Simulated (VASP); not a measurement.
# Sn3Bi (I4/mmm) in VASP: single point with PBEsol

Aim: the single point of Sn3Bi with PBEsol.

All numbers are computed with VASP 6.6.1; they aren't measurements. Logs are shortened: lines on timing, memory, paths and dates and some standing lists are left out, and cuts for length are marked.

## (1) The cell of the first run

The structure is tetragonal, space group I4/mmm (No. 139). Conventional cell: a = 4.776 Å, b = 4.776 Å, c = 9.692 Å, α = 90.00°, β = 90.00°, γ = 90.00°. Sn (site symmetry 4/mmm) has 4 Bi at 3.38 Å and 8 Sn at 3.40 Å within 4.4 Å. Sn (site symmetry -4m2) has 8 Sn at 3.38 to 3.40 Å and 4 Bi at 3.40 Å within 4.4 Å. Within 4.4 Å of Bi (site symmetry 4/mmm) lie 12 Sn at 3.38 to 3.40 Å.

## (2) Single point, PBEsol

Contents of INCAR:

```
PREC = Accurate
ENCUT = 500
EDIFF = 1E-6
ISMEAR = 0
SIGMA = 0.1
LREAL = F
LASPH = T
NELM = 120
ALGO = Normal
ISIF = 2
LWAVE = F
LCHARG = F
GGA = PS
NBANDS = 36
GGA_COMPAT = F
```

Contents of KPOINTS:

```
regular mesh
0
Gamma
  12 12 12
```

Contents of POSCAR:

```
Sn3Bi
1.0
   -2.3879793545      2.3879793545      4.8459252499
    2.3879793545     -2.3879793545      4.8459252499
    2.3879793545      2.3879793545     -4.8459252499
Sn Bi
3 1
Direct
    0.5000000000      0.5000000000      0.0000000000
    0.2500000000      0.7500000000      0.5000000000
    0.7500000000      0.2500000000      0.5000000000
    0.0000000000      0.0000000000      0.0000000000
```

Potentials or basis: VASP PAW PBE potentials, release 64 (Sn_d, Bi_d).

On the command line:

```bash
$ cat potpaw_PBE.64/Sn_d/POTCAR potpaw_PBE.64/Bi_d/POTCAR > POTCAR
$ mpirun -np 1 vasp_std > vasp.out
```

OUTCAR:

```text
PREC = Accurate
   ENCUT = 500
   EDIFF = 1E-6
   ISMEAR = 0
   LREAL = F
   LASPH = T
   NELM = 120
   ISIF = 2
   GGA = PS

 ion  position               nearest neighbor table
   1  0.500  0.500  0.000-   4 3.38   4 3.38   4 3.38   4 3.38   2 3.40   2 3.40   3 3.40   3 3.40
                             3 3.40   2 3.40   3 3.40   2 3.40
   2  0.250  0.750  0.500-   3 3.38   3 3.38   3 3.38   3 3.38   4 3.40   4 3.40   1 3.40   1 3.40
                             4 3.40   1 3.40   4 3.40   1 3.40
   3  0.750  0.250  0.500-   2 3.38   2 3.38   2 3.38   2 3.38   1 3.40   1 3.40   4 3.40   4 3.40
                             4 3.40   1 3.40   4 3.40   1 3.40
   4  0.000  0.000  0.000-   1 3.38   1 3.38   1 3.38   1 3.38   3 3.40   3 3.40   2 3.40   2 3.40
                             3 3.40   2 3.40   3 3.40   2 3.40

  LATTYP: Found a body centered tetragonal cell.
 ALAT       =     4.7759587090
 C/A-ratio  =     2.0292994748

  Lattice vectors:

 A1 = (  -2.3879793545,   2.3879793545,   4.8459252499)
 A2 = (   2.3879793545,  -2.3879793545,   4.8459252499)
 A3 = (   2.3879793545,   2.3879793545,  -4.8459252499)

Analysis of symmetry for initial positions (statically):
=====================================================================
 Subroutine PRICEL returns:
 Original cell was already a primitive cell.

 Routine SETGRP: Setting up the symmetry group for a
 body centered tetragonal supercell.

 Subroutine GETGRP returns: Found 16 space group operations
 (whereof 16 operations were pure point group operations)
 out of a pool of 16 trial point group operations.

The static configuration has the point symmetry D_4h.

Analysis of symmetry for dynamics (positions and initial velocities):
=====================================================================
 Subroutine PRICEL returns:
 Original cell was already a primitive cell.

 Routine SETGRP: Setting up the symmetry group for a
 body centered tetragonal supercell.

 Subroutine GETGRP returns: Found 16 space group operations
 (whereof 16 operations were pure point group operations)
 out of a pool of 16 trial point group operations.

The dynamic configuration has the point symmetry D_4h.

 Subroutine INISYM returns: Found 16 space group operations
 (whereof 16 operations are pure point group operations),
 and found     1 'primitive' translations

----------------------------------------------------------------------------------------

                                     Primitive cell

  volume of cell :     110.5345

  direct lattice vectors                    reciprocal lattice vectors
    -2.387979355  2.387979355  4.845925250     0.000000000  0.209382045  0.103179470
     2.387979355 -2.387979355  4.845925250     0.209382045  0.000000000  0.103179470
     2.387979355  2.387979355 -4.845925250     0.209382045  0.209382045  0.000000000

  length of vectors
     5.906596509  5.906596509  5.906596509     0.233424171  0.233424171  0.296110927

  position of ions in fractional coordinates (direct lattice)
     0.500000000  0.500000000  0.000000000
     0.250000000  0.750000000  0.500000000
     0.750000000  0.250000000  0.500000000
     0.000000000  0.000000000  0.000000000

  ion indices of the primitive-cell ions
   primitive index   ion index
                 1           1
                 2           2
                 3           3
                 4           4

----------------------------------------------------------------------------------------

 KPOINTS: regular mesh

Automatic generation of k-mesh.
 Grid dimensions read from file:
 generate k-points for:   12   12   12

 Generating k-lattice:

  Cartesian coordinates                     Fractional coordinates (reciprocal lattice)
     0.000000000  0.017448504  0.008598289     0.083333333 -0.000000000  0.000000000
     0.017448504  0.000000000  0.008598289    -0.000000000  0.083333333  0.000000000
     0.017448504  0.017448504  0.000000000     0.000000000  0.000000000  0.083333333

  Length of vectors
     0.019452014  0.019452014  0.024675911

  Shift w.r.t. Gamma in fractional coordinates (k-lattice)
     0.000000000  0.000000000  0.000000000

 Subroutine IBZKPT returns following result:
 ===========================================

 Found    163 irreducible k-points:

 Following reciprocal coordinates:
            Coordinates               Weight
  0.000000  0.000000  0.000000      1.000000
  0.083333  0.000000 -0.000000      8.000000
  0.166667  0.000000  0.000000      8.000000
  0.250000 -0.000000  0.000000      8.000000
  0.333333 -0.000000  0.000000      8.000000
  0.416667 -0.000000  0.000000      8.000000
[... 16 lines left out ...]
  0.500000  0.166667  0.000000     16.000000
 -0.416667  0.166667 -0.000000     16.000000
 [... further k-points ...]
   k-points           NKPTS =    163   k-points in BZ     NKDIM =    163   number of bands    NBANDS=     36
   number of dos      NEDOS =    301   number of ions     NIONS =      4
   total plane-waves  NPLWV = 110592
   dimension x,y,z NGX =    48 NGY =   48 NGZ =   48
   dimension x,y,z NGXF=    96 NGYF=   96 NGZF=   96
   ions per type =               3   1
   NGX,Y,Z   is equivalent  to a cutoff of  13.51, 13.51, 13.51 a.u.
   NGXF,Y,Z  is equivalent  to a cutoff of  27.02, 27.02, 27.02 a.u.
 SYSTEM =  unknown system
   PREC   = accura    normal or accurate (medium, high low for compatibility)
   ISTART =      0    job   : 0-new  1-cont  2-samecut
   ICHARG =      2    charge: 1-file 2-atom 10-const
   ISPIN  =      1    spin polarized calculation?
   LNONCOLLINEAR =      F non collinear calculations
   LSORBIT =      F    spin-orbit coupling
   LASPH  =      T    aspherical Exc in radial PAW
   ENCUT  =  500.0 eV  36.75 Ry    6.06 a.u.  10.77 10.77 10.77*2*pi/ulx,y,z
   NELM   =    120;   NELMIN=  2; NELMDL= -5     # of ELM steps
   EDIFF  = 0.1E-05   stopping-criterion for ELM
   LREAL  =      F    real-space projection
   EDIFFG = 0.1E-04   stopping-criterion for IOM
   NSW    =      0    number of steps for IOM
   IBRION =     -1    ionic relax: 0-MD 1-quasi-New 2-CG
   NFREE  =      0    steps in history (QN), initial steepest desc. (CG)
   ISIF   =      2    stress and relaxation
   ISYM   =      2    0-nonsym 1-usesym 2-fastsym
   POTIM  = 0.5000    time-step for ionic-motion
   TEBEG  =    0.0;   TEEND  =   0.0 temperature during run
   PSTRESS=    0.0 pullay stress
   NELECT =      57.0000    total number of electrons
   NUPDOWN=      -1.0000    fix difference up-down
   EMIN   =  10.00;   EMAX   =-10.00  energy-range for DOS
   EFERMI =   0.00;   METHOD = LEGACY
   ISMEAR =     0;   SIGMA  =   0.10  broadening in eV -4-tet -1-fermi 0-gaus
   EFERMI_NEDOS =   21; number of points for ismear=-14 and -15
   IALGO  =     38    algorithm
   IMIX   =      4    mixing-type and parameters
     AMIX     =   0.40;   BMIX     =  1.00
     AMIX_MAG =   1.60;   BMIX_MAG =  1.00
  volume/ion in A,a.u.               =      27.63       186.48
  Fermi-wavevector in a.u.,A,eV,Ry     =   1.312806  2.480843 23.449086  1.723459
  Thomas-Fermi vector in A             =   2.443173
   LORBIT       =      0    0 simple, 1 ext, 2 COOP (PROOUT), +10 PAW based schemes
   GGA     = PS    functional components
   LHFCALC =     F    Hartree Fock is set to
   AEXX    =    0.0000 exact exchange contribution
   IVDW    =     0    specifies the selected vdW correction
   LEPSILON=     F    determine dielectric tensor
   LRPA    =     F    only Hartree local field effects (RPA)
 non-spin polarized calculation
 Gauss-broadening in eV      SIGMA  =   0.10
  energy-cutoff  :      500.00
  volume of cell :      110.53
 maximum number of plane-waves:      2827
 NGX is ok and might be reduce to    48
   NGX = 21   NGY = 21   NGZ = 21

 number of electron      57.0000004 magnetization

 Free energy of the ion-electron system (eV)
  ---------------------------------------------------
  ext. energy  EPLUGINS =         0.00000000
  ---------------------------------------------------
  free energy    TOTEN  =       -16.89570008 eV

  energy without entropy =      -16.88704114  energy(sigma->0) =      -16.89137061

 E-fermi :   8.2305     XC(G=0): -10.5740

 val. band max:        8.2165290973   @ k =  -0.2500   0.3333   0.2500
 cond. band min:       8.2341075963   @ k =  -0.2500  -0.3333   0.1667
 fundamental gap:      0.0175784990
 Fermi energy:         8.2304645352

 k-point     1 :       0.0000    0.0000    0.0000
  band No.  band energies     occupation
      1     -14.6967      2.00000
      2     -14.6899      2.00000
      3     -14.6899      2.00000
      4     -14.6892      2.00000
      5     -14.6876      2.00000
      6     -13.3526      2.00000
[... 28 lines left out ...]
     35      13.9484      0.00000
     36      15.3038      0.00000

 k-point     2 :       0.0833    0.0000   -0.0000
  band No.  band energies     occupation
      1     -14.6961      2.00000
      2     -14.6899      2.00000
      3     -14.6899      2.00000
      4     -14.6889      2.00000
      5     -14.6874      2.00000
      6     -13.3491      2.00000
[... 28 lines left out ...]
     35      14.2924      0.00000
     36      14.7936      0.00000

 k-point     3 :       0.1667    0.0000    0.0000
  band No.  band energies     occupation
      1     -14.6945      2.00000
      2     -14.6901      2.00000
      3     -14.6900      2.00000
      4     -14.6883      2.00000
      5     -14.6864      2.00000
      6     -13.3387      2.00000
[... 28 lines left out ...]
     35      14.1635      0.00000
     36      14.6094      0.00000

 k-point     4 :       0.2500   -0.0000    0.0000
  band No.  band energies     occupation
      1     -14.6924      2.00000
      2     -14.6903      2.00000
      3     -14.6903      2.00000
      4     -14.6878      2.00000
      5     -14.6847      2.00000
      6     -13.3222      2.00000
[... 28 lines left out ...]
     35      13.1284      0.00000
     36      15.0468      0.00000

 k-point     5 :       0.3333   -0.0000    0.0000
  band No.  band energies     occupation
      1     -14.6911      2.00000
      2     -14.6905      2.00000
      3     -14.6899      2.00000
      4     -14.6874      2.00000
      5     -14.6829      2.00000
      6     -13.3024      2.00000
[... 655 lines left out ...]
 k-point    22 :       0.4167    0.1667    0.0000
  band No.  band energies     occupation
      1     -14.6913      2.00000
      2     -14.6908      2.00000
      3     -14.6897      2.00000
      4     -14.6860      2.00000
      5     -14.6818      2.00000
      6     -13.3053      2.00000
[... 28 lines left out ...]
     35      11.9967      0.00000
     36      13.9067      0.00000

 k-point    23 :       0.5000    0.1667    0.0000
  band No.  band energies     occupation
      1     -14.6912      2.00000
      2     -14.6905      2.00000
      3     -14.6894      2.00000
      4     -14.6861      2.00000
      5     -14.6813      2.00000
      6     -13.3023      2.00000
[... 28 lines left out ...]
     35      12.1269      0.00000
     36      13.1639      0.00000

 k-point    24 :      -0.4167    0.1667   -0.0000
  band No.  band energies     occupation
      1     -14.6910      2.00000
      2     -14.6905      2.00000
      3     -14.6897      2.00000
      4     -14.6859      2.00000
      5     -14.6816      2.00000
      6     -13.3018      2.00000
[... 28 lines left out ...]
     35      12.4301      0.00000
     36      13.2917      0.00000

 [... further k-points ...]
[... 5 lines left out ...]
  --------------------------------------------------------------------------------------
  -------------------------------------------------------------------------------------
  Total       -0.0871159     -0.0871159     -0.0791656      0.0000000      0.0000000      0.0000000
  in kB       -1.2627288     -1.2627288     -1.1474903      0.0000000      0.0000000      0.0000000
  external PRESSURE =      -1.2243160 kB  Pullay stress =       0.0000000 kB

 VOLUME and BASIS-vectors are now :
 -----------------------------------------------------------------------------
  energy-cutoff  :      500.00
  volume of cell :      110.53
      direct lattice vectors                 reciprocal lattice vectors
    -2.387979355  2.387979355  4.845925250     0.000000000  0.209382045  0.103179470
     2.387979355 -2.387979355  4.845925250     0.209382045  0.000000000  0.103179470
     2.387979355  2.387979355 -4.845925250     0.209382045  0.209382045  0.000000000

 POSITION                                       TOTAL-FORCE (eV/Angst)
 -----------------------------------------------------------------------------------
      0.00000      0.00000      4.84593        -0.000000      0.000000     -0.000000
      2.38798      0.00000      2.42296         0.000000     -0.000000      0.000000
      0.00000      2.38798      2.42296        -0.000000      0.000000     -0.000000
      0.00000      0.00000      0.00000        -0.000000      0.000000     -0.000000
 -----------------------------------------------------------------------------------
    total drift:                                0.000000     -0.000000      0.000000

  FREE ENERGIE OF THE ION-ELECTRON SYSTEM (eV)
  ---------------------------------------------------
  free  energy   TOTEN  =       -16.8957000807 eV

  energy  without entropy=      -16.8870411434  energy(sigma->0) =      -16.89137061
```

It took 10 min on 1 thread of Intel Xeon Platinum 8488C (Sapphire Rapids), shared host; peak memory 0.67 GiB.

What came out:

- Free energy: -16.8957 eV
- Pressure: -0.1 GPa
- Band gap on the k mesh: zero (an odd number of electrons rules out a gap without spin polarisation)

Levels at points of the mesh, in eV from the Fermi level:
```
           k point  band 24  band 25  band 26  band 27  band 28  band 29  band 30  band 31  band 32  band 33
(0.00, 0.00, 0.00)    -4.69    -4.13    -2.47    -2.47    -1.86    -1.86    -0.62    -0.30     1.70     1.70
(0.50, 0.00, 0.00)    -6.16    -2.29    -2.24    -1.95    -1.35     0.45     0.65     1.55     1.65     1.91
(0.50, 0.50, 0.00)    -6.92    -5.12    -4.90    -1.40    -1.40    -0.61    -0.14     4.57     5.02     5.03
(0.50, 0.50, 0.50)    -5.00    -4.00    -4.00     1.09     1.40     1.40     1.78     2.18     2.63     3.31
```

Caveat: the PAW data sets were made with another functional, which shifts forces and pressure a little; spin-orbit coupling is left out, which moves the levels of the heavy elements.
